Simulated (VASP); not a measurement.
**Energy against moment in CuAu**

Aim: the energy of CuAu as a function of its total moment. The start is a cell from a database of measured crystal structures.

Method: PBE, spin-polarised from a ferromagnetic start; plane waves and PAW (Au, Cu), in the first sound run; inputs show where later runs differ, in VASP 6.6.1.

The database entry behind the starting cell is an old determination (1936), so it need not match the best structure at ambient conditions.

## 1. The structure

It takes space group P4/mmm (No. 123, tetragonal). The conventional cell has a = 2.811 Å, b = 2.811 Å, c = 3.685 Å, α = 90.00°, β = 90.00°, γ = 90.00°. Au has 8 Cu at 2.71 Å and 4 Au at 2.81 Å nearest. Nearest to Cu lie 8 Au at 2.71 Å and 4 Cu at 2.81 Å. Farther neighbours are not listed.

## 2. Free moment

The unconstrained run gives the moment and the energy to count from.

Input file INCAR:

```
SYSTEM = CuAu
PREC = Accurate
ENCUT = 360
EDIFF = 1E-06
NELM = 150
ISMEAR = 1
SIGMA = 0.1
LREAL = .FALSE.
ALGO = Normal
GGA = PE
NBANDS = 17
ISPIN = 2
MAGMOM = 0 0.6
LASPH = .TRUE.
LMAXMIX = 4
LORBIT = 11
LWAVE = .FALSE.
LCHARG = .FALSE.
AMIX = 0.2
BMIX = 1E-04
AMIX_MAG = 0.8
BMIX_MAG = 1E-04
NEDOS = 1500
```

Input file POSCAR:

```
CuAu
1.0
    2.8107494552      0.0000000000      0.0000000000
    0.0000000000      2.8107494552      0.0000000000
    0.0000000000      0.0000000000      3.6850000000
Au Cu
1 1
Direct
    0.0000000000      0.0000000000      0.0000000000
    0.5000000000      0.5000000000      0.5000000000
```

Input file KPOINTS:

```
Automatic mesh
0
Gamma
9 9 7
0 0 0
```

PAW data sets: Au and Cu (PBE family, release 64).

On the command line:

```console
$ mpirun -np 1 vasp_std
```

Log:

```text
[banner, memory and clock lines left out]
running    1 mpi-ranks, on    1 nodes
 distrk:  each k-point on    1 cores,    1 groups
 distr:  one band on    1 cores,    1 groups

 POSCAR found type information on POSCAR AuCu
 POSCAR found :  2 types and       2 ions
 LDA part: xc-table for (Slater+PW92), standard interpolation
 POSCAR, INCAR and KPOINTS ok, starting setup
 FFT: planning ... GRIDC
 FFT: planning ... GRID_SOFT
 FFT: planning ... GRID
 WAVECAR not read
 entering main loop
       N       E                     dE             d eps       ncg     rms          rms(c)
DAV:   1     0.102198436564E+03    0.10220E+03   -0.85028E+03  4448   0.133E+03
DAV:   2    -0.505383705452E+01   -0.10725E+03   -0.10136E+03  4153   0.255E+02
DAV:   3    -0.794780363951E+01   -0.28940E+01   -0.28622E+01  4992   0.529E+01
DAV:   4    -0.798478585529E+01   -0.36982E-01   -0.36966E-01  5171   0.485E+00
DAV:   5    -0.798592216268E+01   -0.11363E-02   -0.11363E-02  5692   0.899E-01    0.120E+01
DAV:   6    -0.727525278460E+01    0.71067E+00   -0.22961E+00  4372   0.397E+01    0.658E+00
DAV:   7    -0.711340469414E+01    0.16185E+00   -0.55383E-01  6192   0.206E+01    0.593E+00
DAV:   8    -0.708047684676E+01    0.32928E-01   -0.11977E-01  5295   0.508E+00    0.435E+00
DAV:   9    -0.707188101825E+01    0.85958E-02   -0.50833E-02  5905   0.619E+00    0.134E+00
DAV:  10    -0.706785954159E+01    0.40215E-02   -0.22994E-02  5290   0.534E+00    0.441E-01
DAV:  11    -0.706773282133E+01    0.12672E-03   -0.59668E-04  6085   0.485E-01    0.162E-01
DAV:  12    -0.706767819023E+01    0.54631E-04   -0.22828E-04  5995   0.423E-01    0.448E-02
DAV:  13    -0.706767951941E+01   -0.13292E-05   -0.13772E-05  5312   0.425E-02    0.581E-03
DAV:  14    -0.706767999621E+01   -0.47680E-06   -0.36908E-07  2468   0.861E-03
   1 F= -.70676800E+01 E0= -.70676177E+01  d E =-.186790E-03  mag=     0.0001
```

It took 14 s on 1 MPI rank of Intel Xeon 6975P-C (Granite Rapids), shared host; peak memory 0.15 GiB.

The logs omit lines about the potential files and the build; timing stands in the text.

From OUTCAR (step 2):

```text
ion  position               nearest neighbor table
   1  0.000  0.000  0.000-   2 2.71   2 2.71   2 2.71   2 2.71   2 2.71   2 2.71   2 2.71   2 2.71

  LATTYP: Found a simple tetragonal cell.
 ALAT       =     2.8107494552
 C/A-ratio  =     1.3110382333

 Subroutine GETGRP returns: Found 16 space group operations
 (whereof 16 operations were pure point group operations)

The static configuration has the point symmetry D_4h.

 Found     60 irreducible k-points:

   k-points           NKPTS =     60   k-points in BZ     NKDIM =     60   number of bands    NBANDS=     17

   dimension x,y,z NGX =    18 NGY =   18 NGZ =   24
   dimension x,y,z NGXF=    36 NGYF=   36 NGZF=   48

   ENCUT  =  360.0 eV  26.46 Ry    5.14 a.u.   4.35  4.35  5.70*2*pi/ulx,y,z

   NELECT =      22.0000    total number of electrons

 k-points in reciprocal lattice and weights: Automatic mesh
   0.00000000  0.00000000  0.00000000       0.002
   0.11111111  0.00000000  0.00000000       0.007
   0.22222222  0.00000000  0.00000000       0.007
   0.33333333  0.00000000  0.00000000       0.007
   0.44444444  0.00000000  0.00000000       0.007
   0.11111111  0.11111111  0.00000000       0.007
   0.22222222  0.11111111  0.00000000       0.014
   0.33333333  0.11111111  0.00000000       0.014
   0.44444444  0.11111111  0.00000000       0.014
[...]
0.44444444  0.33333333  0.42857143       0.028
   0.44444444  0.44444444  0.42857143       0.014

 average (electrostatic) potential at core
       1 -65.2667       2 -62.2915

 E-fermi :   8.6959

 spin component 1
 k-point     1 :       0.0000    0.0000    0.0000
  band No.  band energies     occupation
    ...
      7       5.9044      1.00000
      8       6.5924      1.00000
      9       7.0377      1.00000
     10       7.2610      1.00000
     11       7.2610      1.00000
     12      10.8357      0.00000
     13      16.7560      0.00000
     14      18.7582      0.00000
     15      18.7582      0.00000
     16      25.4583      0.00000
    ...

 k-point     2 :       0.1111    0.0000    0.0000
  band No.  band energies     occupation
    ...
      7       5.9476      1.00000
      8       6.5830      1.00000
      9       6.8708      1.00000
     10       6.9214      1.00000
     11       7.2019      1.00000
     12      11.6157      0.00000
     13      16.2232      0.00000
     14      17.6156      0.00000
     15      19.2445      0.00000
     16      25.0861      0.00000
    ...

 k-point     3 :       0.2222    0.0000    0.0000
  band No.  band energies     occupation
    ...
      7       5.9935      1.00000
      8       6.2915      1.00000
      9       6.6324      1.00000
     10       6.6796      1.00000
     11       7.0341      1.00000
     12      13.3271      0.00000
     13      13.7766      0.00000
     14      17.2639      0.00000
     15      20.5722      0.00000
     16      23.7970      0.00000
    ...

 k-point     4 :       0.3333    0.0000    0.0000
  band No.  band energies     occupation
    ...
      7       5.9023      1.00000
      8       5.9111      1.00000
      9       6.4664      1.00000
     10       6.7946      1.00000
     11       6.9156      1.00000
     12      11.1542      0.00000
     13      15.4187      0.00000
     14      17.4581      0.00000
     15      22.0181      0.00000
     16      22.4919      0.00000
    ...

 k-point     5 :       0.4444    0.0000    0.0000
  band No.  band energies     occupation
    ...
      7       5.7313      1.00000
      8       5.7877      1.00000
      9       6.3491      1.00000
     10       6.5813      1.00000
     11       7.5525      1.00000
     12       9.0943     -0.00000
     13      17.6018      0.00000
     14      17.9799      0.00000
     15      20.3812      0.00000
     16      20.7577      0.00000
    ...

 k-point     6 :       0.1111    0.1111    0.0000
  band No.  band energies     occupation
    ...
      7       6.0034      1.00000
      8       6.5422      1.00000
      9       6.5890      1.00000
     10       6.8149      1.00000
     11       7.2725      1.00000
     12      12.2413      0.00000
     13      16.1812      0.00000
     14      17.3749      0.00000
     15      18.1892      0.00000
     16      26.4272      0.00000
    ...

  Total        0.7771338      0.7771338      0.6499033      0.0000000      0.0000000      0.0000000
  in kB       42.7685566     42.7685566     35.7665902      0.0000000      0.0000000      0.0000000
  external PRESSURE =      40.4345678 kB  Pullay stress =       0.0000000 kB

  energy-cutoff  :      360.00
  volume of cell :       29.11
      direct lattice vectors                 reciprocal lattice vectors
     2.810749455  0.000000000  0.000000000     0.355776997  0.000000000  0.000000000
     0.000000000  2.810749455  0.000000000     0.000000000  0.355776997  0.000000000
     0.000000000  0.000000000  3.685000000     0.000000000  0.000000000  0.271370421

 POSITION                                       TOTAL-FORCE (eV/Angst)
 -----------------------------------------------------------------------------------
      0.00000      0.00000      0.00000         0.000000      0.000000      0.000000
      1.40537      1.40537      1.84250         0.000000      0.000000      0.000000
 -----------------------------------------------------------------------------------
    total drift:                                0.000000     -0.000000     -0.000000

  FREE ENERGIE OF THE ION-ELECTRON SYSTEM (eV)
  ---------------------------------------------------
  free  energy   TOTEN  =        -7.0676799962 eV

  energy  without entropy=       -7.0674932065  energy(sigma->0) =       -7.06761773

 total charge
# of ion       s       p       d       tot
------------------------------------------
    1        0.611   0.424   8.698   9.733
    2        0.377   0.317   9.219   9.913
--------------------------------------------------
tot          0.988   0.741  17.917  19.647

 magnetization (x)
# of ion       s       p       d       tot
------------------------------------------
    1       -0.000  -0.000  -0.000  -0.000
    2        0.000   0.000   0.000   0.000
--------------------------------------------------
tot         -0.000   0.000   0.000   0.000

[... 6 further parts left out ...]
```

The k-mesh is coarse for a metal.

Numbers from this step:

* electronic cycles: 14
* electrons: 22
* free energy (TOTEN): -7.068 eV
* energy at zero smearing: -7.068 eV
* Fermi energy: 8.696 eV
* metallic: yes
* DOS at the Fermi level: 0.5359 states/eV/cell

The spin moment in the PAW sphere vanishes on all atoms.

The density of states has structure finer than the step of the table below, so its rows give means over 1 eV, whole bins alone (the curve runs from -11.1 to 7.89 eV). Peaks (eV: height): total -4.7: 5.56, -4.0: 5.50, -2.6: 6.09, -1.7: 9.36; Au s -7.5: 0.220, -7.2: 0.223, -6.9: 0.309, 4.2: 0.201; Au p -3.0: 0.219, 2.0: 0.377, 5.4: 0.201, 7.0: 0.233; Au d -6.2: 2.47, -5.4: 3.54, -4.7: 3.85, -4.0: 3.62; Cu s -6.2: 0.200, -5.9: 0.220, 5.0: 0.211, 7.2: 0.208.

Means over bins of 0.081 eV. Table of density of states by energy, zero at the Fermi level; means over each step; values in states/eV/cell:

| energy (eV) | total | Au s | Au p | Au d | Cu s | Cu p | Cu d |
| --- | --- | --- | --- | --- | --- | --- | --- |
| -10 | 0.0103 | 0.00388 | 3.5e-5 | 4.9e-5 | 0.00204 | 3.5e-5 | 0 |
| -9 | 0.133 | 0.0492 | 0.00223 | 0.00226 | 0.0244 | 0.00209 | 2.0e-4 |
| -8 | 0.310 | 0.104 | 0.0102 | 0.0231 | 0.0444 | 0.0105 | 0.00271 |
| -7 | 0.970 | 0.147 | 0.0235 | 0.396 | 0.0844 | 0.0239 | 0.0412 |
| -6 | 2.78 | 0.0848 | 0.0489 | 1.81 | 0.113 | 0.0540 | 0.181 |
| -5 | 3.39 | 0.0757 | 0.0596 | 2.32 | 0.0134 | 0.0762 | 0.373 |
| -4 | 3.16 | 0.0638 | 0.0640 | 2.10 | 0.0143 | 0.0365 | 0.571 |
| -3 | 3.30 | 0.0200 | 0.0969 | 0.674 | 0.0307 | 0.0366 | 2.15 |
| -2 | 6.69 | 0.0119 | 0.0456 | 1.10 | 0.0134 | 0.0285 | 5.27 |
| -1 | 0.942 | 0.0303 | 0.0393 | 0.209 | 0.0268 | 0.0246 | 0.532 |
| 0 | 0.509 | 0.0352 | 0.0544 | 0.108 | 0.0196 | 0.0415 | 0.143 |
| 1 | 0.610 | 0.0512 | 0.0772 | 0.140 | 0.0330 | 0.0606 | 0.105 |
| 2 | 0.476 | 0.0326 | 0.0814 | 0.0783 | 0.0222 | 0.0596 | 0.0680 |
| 3 | 0.472 | 0.0610 | 0.0688 | 0.0754 | 0.0351 | 0.0507 | 0.0551 |
| 4 | 0.528 | 0.0747 | 0.0708 | 0.0780 | 0.0560 | 0.0478 | 0.0579 |
| 5 | 0.688 | 0.0632 | 0.0940 | 0.101 | 0.111 | 0.0692 | 0.0532 |
| 6 | 0.483 | 0.0666 | 0.0568 | 0.0502 | 0.0807 | 0.0456 | 0.0378 |
| 7 | 0.831 | 0.0882 | 0.112 | 0.0925 | 0.129 | 0.0943 | 0.0573 |

## 3. Fixed spin moment, fixed moment 0

This step: PBE, zero-moment start; plane waves and PAW (Au, Cu) (VASP 6.6.1).

NUPDOWN fixes the difference of up and down electrons.

Edit INCAR of step 2 so:

```diff
@@ -12,3 +12,3 @@
 ISPIN = 2
-MAGMOM = 0 0.6
+MAGMOM = 0 0
 LASPH = .TRUE.
@@ -22,2 +22,2 @@
 BMIX_MAG = 1E-04
-NEDOS = 1500
+NUPDOWN = 0
```

POSCAR is that of step 2.

KPOINTS is that of step 2.

On the command line:

```console
$ mpirun -np 1 vasp_std
```

Log:

```text
[... set-up lines as in an earlier step ...]
 entering main loop
       N       E                     dE             d eps       ncg     rms          rms(c)
DAV:   1     0.102171851992E+03    0.10217E+03   -0.87789E+03  4448   0.138E+03
DAV:   2    -0.510086104803E+01   -0.10727E+03   -0.10138E+03  4153   0.255E+02
DAV:   3    -0.800083989669E+01   -0.29000E+01   -0.28725E+01  5016   0.530E+01
DAV:   4    -0.803783161303E+01   -0.36992E-01   -0.36977E-01  5180   0.486E+00
DAV:   5    -0.803895165791E+01   -0.11200E-02   -0.11200E-02  5627   0.897E-01    0.115E+01
DAV:   6    -0.727989841671E+01    0.75905E+00   -0.21785E+00  4362   0.388E+01    0.645E+00
DAV:   7    -0.711264992124E+01    0.16725E+00   -0.52625E-01  6208   0.193E+01    0.590E+00
DAV:   8    -0.708085844939E+01    0.31791E-01   -0.11823E-01  5217   0.514E+00    0.429E+00
DAV:   9    -0.707225145886E+01    0.86070E-02   -0.46461E-02  6021   0.546E+00    0.141E+00
DAV:  10    -0.706774458943E+01    0.45069E-02   -0.15733E-02  5654   0.431E+00    0.306E-01
DAV:  11    -0.706773296886E+01    0.11621E-04   -0.44435E-04  4668   0.176E-01    0.113E-01
DAV:  12    -0.706767869514E+01    0.54274E-04   -0.22307E-04  5874   0.454E-01    0.146E-02
DAV:  13    -0.706767991595E+01   -0.12208E-05   -0.16165E-05  6227   0.602E-02    0.595E-03
DAV:  14    -0.706767957201E+01    0.34394E-06   -0.15487E-06  2451   0.360E-02
   1 F= -.70676796E+01 E0= -.70676173E+01  d E =-.186710E-03  mag=    -0.0000
```

Elapsed: 14 s, on 1 MPI rank; peak memory 0.15 GiB.

Parts of OUTCAR (step 3):

```text
The static configuration has the point symmetry D_4h.

 Found     60 irreducible k-points:

   NELECT =      22.0000    total number of electrons

 E-fermi :   8.6958

 spin component 1
 k-point     1 :       0.0000    0.0000    0.0000
  band No.  band energies     occupation
    ...
      7       5.9043      1.00000
      8       6.5923      1.00000
      9       7.0377      1.00000
     10       7.2610      1.00000
     11       7.2610      1.00000
     12      10.8357      0.00000
     13      16.7559      0.00000
     14      18.7582      0.00000
     15      18.7582      0.00000
     16      25.4582      0.00000
    ...

 k-point     2 :       0.1111    0.0000    0.0000
  band No.  band energies     occupation
    ...
      7       5.9475      1.00000
      8       6.5829      1.00000
      9       6.8708      1.00000
     10       6.9214      1.00000
     11       7.2018      1.00000
     12      11.6157      0.00000
     13      16.2231      0.00000
     14      17.6156      0.00000
     15      19.2445      0.00000
     16      25.0861      0.00000
    ...

 k-point     3 :       0.2222    0.0000    0.0000
  band No.  band energies     occupation
    ...
      7       5.9934      1.00000
      8       6.2914      1.00000
      9       6.6323      1.00000
     10       6.6794      1.00000
     11       7.0341      1.00000
     12      13.3271      0.00000
     13      13.7766      0.00000
     14      17.2638      0.00000
     15      20.5722      0.00000
     16      23.7970      0.00000
    ...

 k-point     4 :       0.3333    0.0000    0.0000
  band No.  band energies     occupation
    ...
      7       5.9022      1.00000
      8       5.9111      1.00000
      9       6.4663      1.00000
     10       6.7945      1.00000
     11       6.9156      1.00000
     12      11.1542      0.00000
     13      15.4187      0.00000
     14      17.4581      0.00000
     15      22.0182      0.00000
     16      22.4919      0.00000
    ...

  Total        0.7929076      0.7929076      0.6633550      0.0000000      0.0000000      0.0000000
  in kB       43.6366481     43.6366481     36.5068919      0.0000000      0.0000000      0.0000000
  external PRESSURE =      41.2600627 kB  Pullay stress =       0.0000000 kB

  FREE ENERGIE OF THE ION-ELECTRON SYSTEM (eV)
  ---------------------------------------------------
  free  energy   TOTEN  =        -7.0676795720 eV

  energy  without entropy=       -7.0674928621  energy(sigma->0) =       -7.06761734

 total charge
# of ion       s       p       d       tot
------------------------------------------
    1        0.611   0.424   8.698   9.733
    2        0.377   0.317   9.219   9.914
--------------------------------------------------
tot          0.988   0.741  17.917  19.647

 magnetization (x)
# of ion       s       p       d       tot
------------------------------------------
    1       -0.000  -0.000   0.000   0.000
    2       -0.000  -0.000  -0.000  -0.000
--------------------------------------------------
tot         -0.000  -0.000   0.000  -0.000

[... 9 parts as in an earlier step ...]

[... 4 further parts left out ...]
```

Energy at zero smearing: -7.06762 eV.

The run ends at a pressure of 4.13 GPa.

(Continued in part 2 of 2.)

[Lines on the potential files, build, host, timing and source positions are cut from VASP's logs without a mark.]

[Logs are printed without paths, hosts, clocks, repeated set-up lines and the standing remarks that a program may print on its own settings, such as how far it seeks lower states.]

[Hosts, paths, dates, database ids (printed as entryN), source tags and the programs' standing remarks are cut or masked in the printed files.]

[Runs that stopped without an error message from VASP are left out.]

[In band tables of VASP the shares of atoms and orbitals are scaled to a sum of 1 inside the atoms' spheres.]
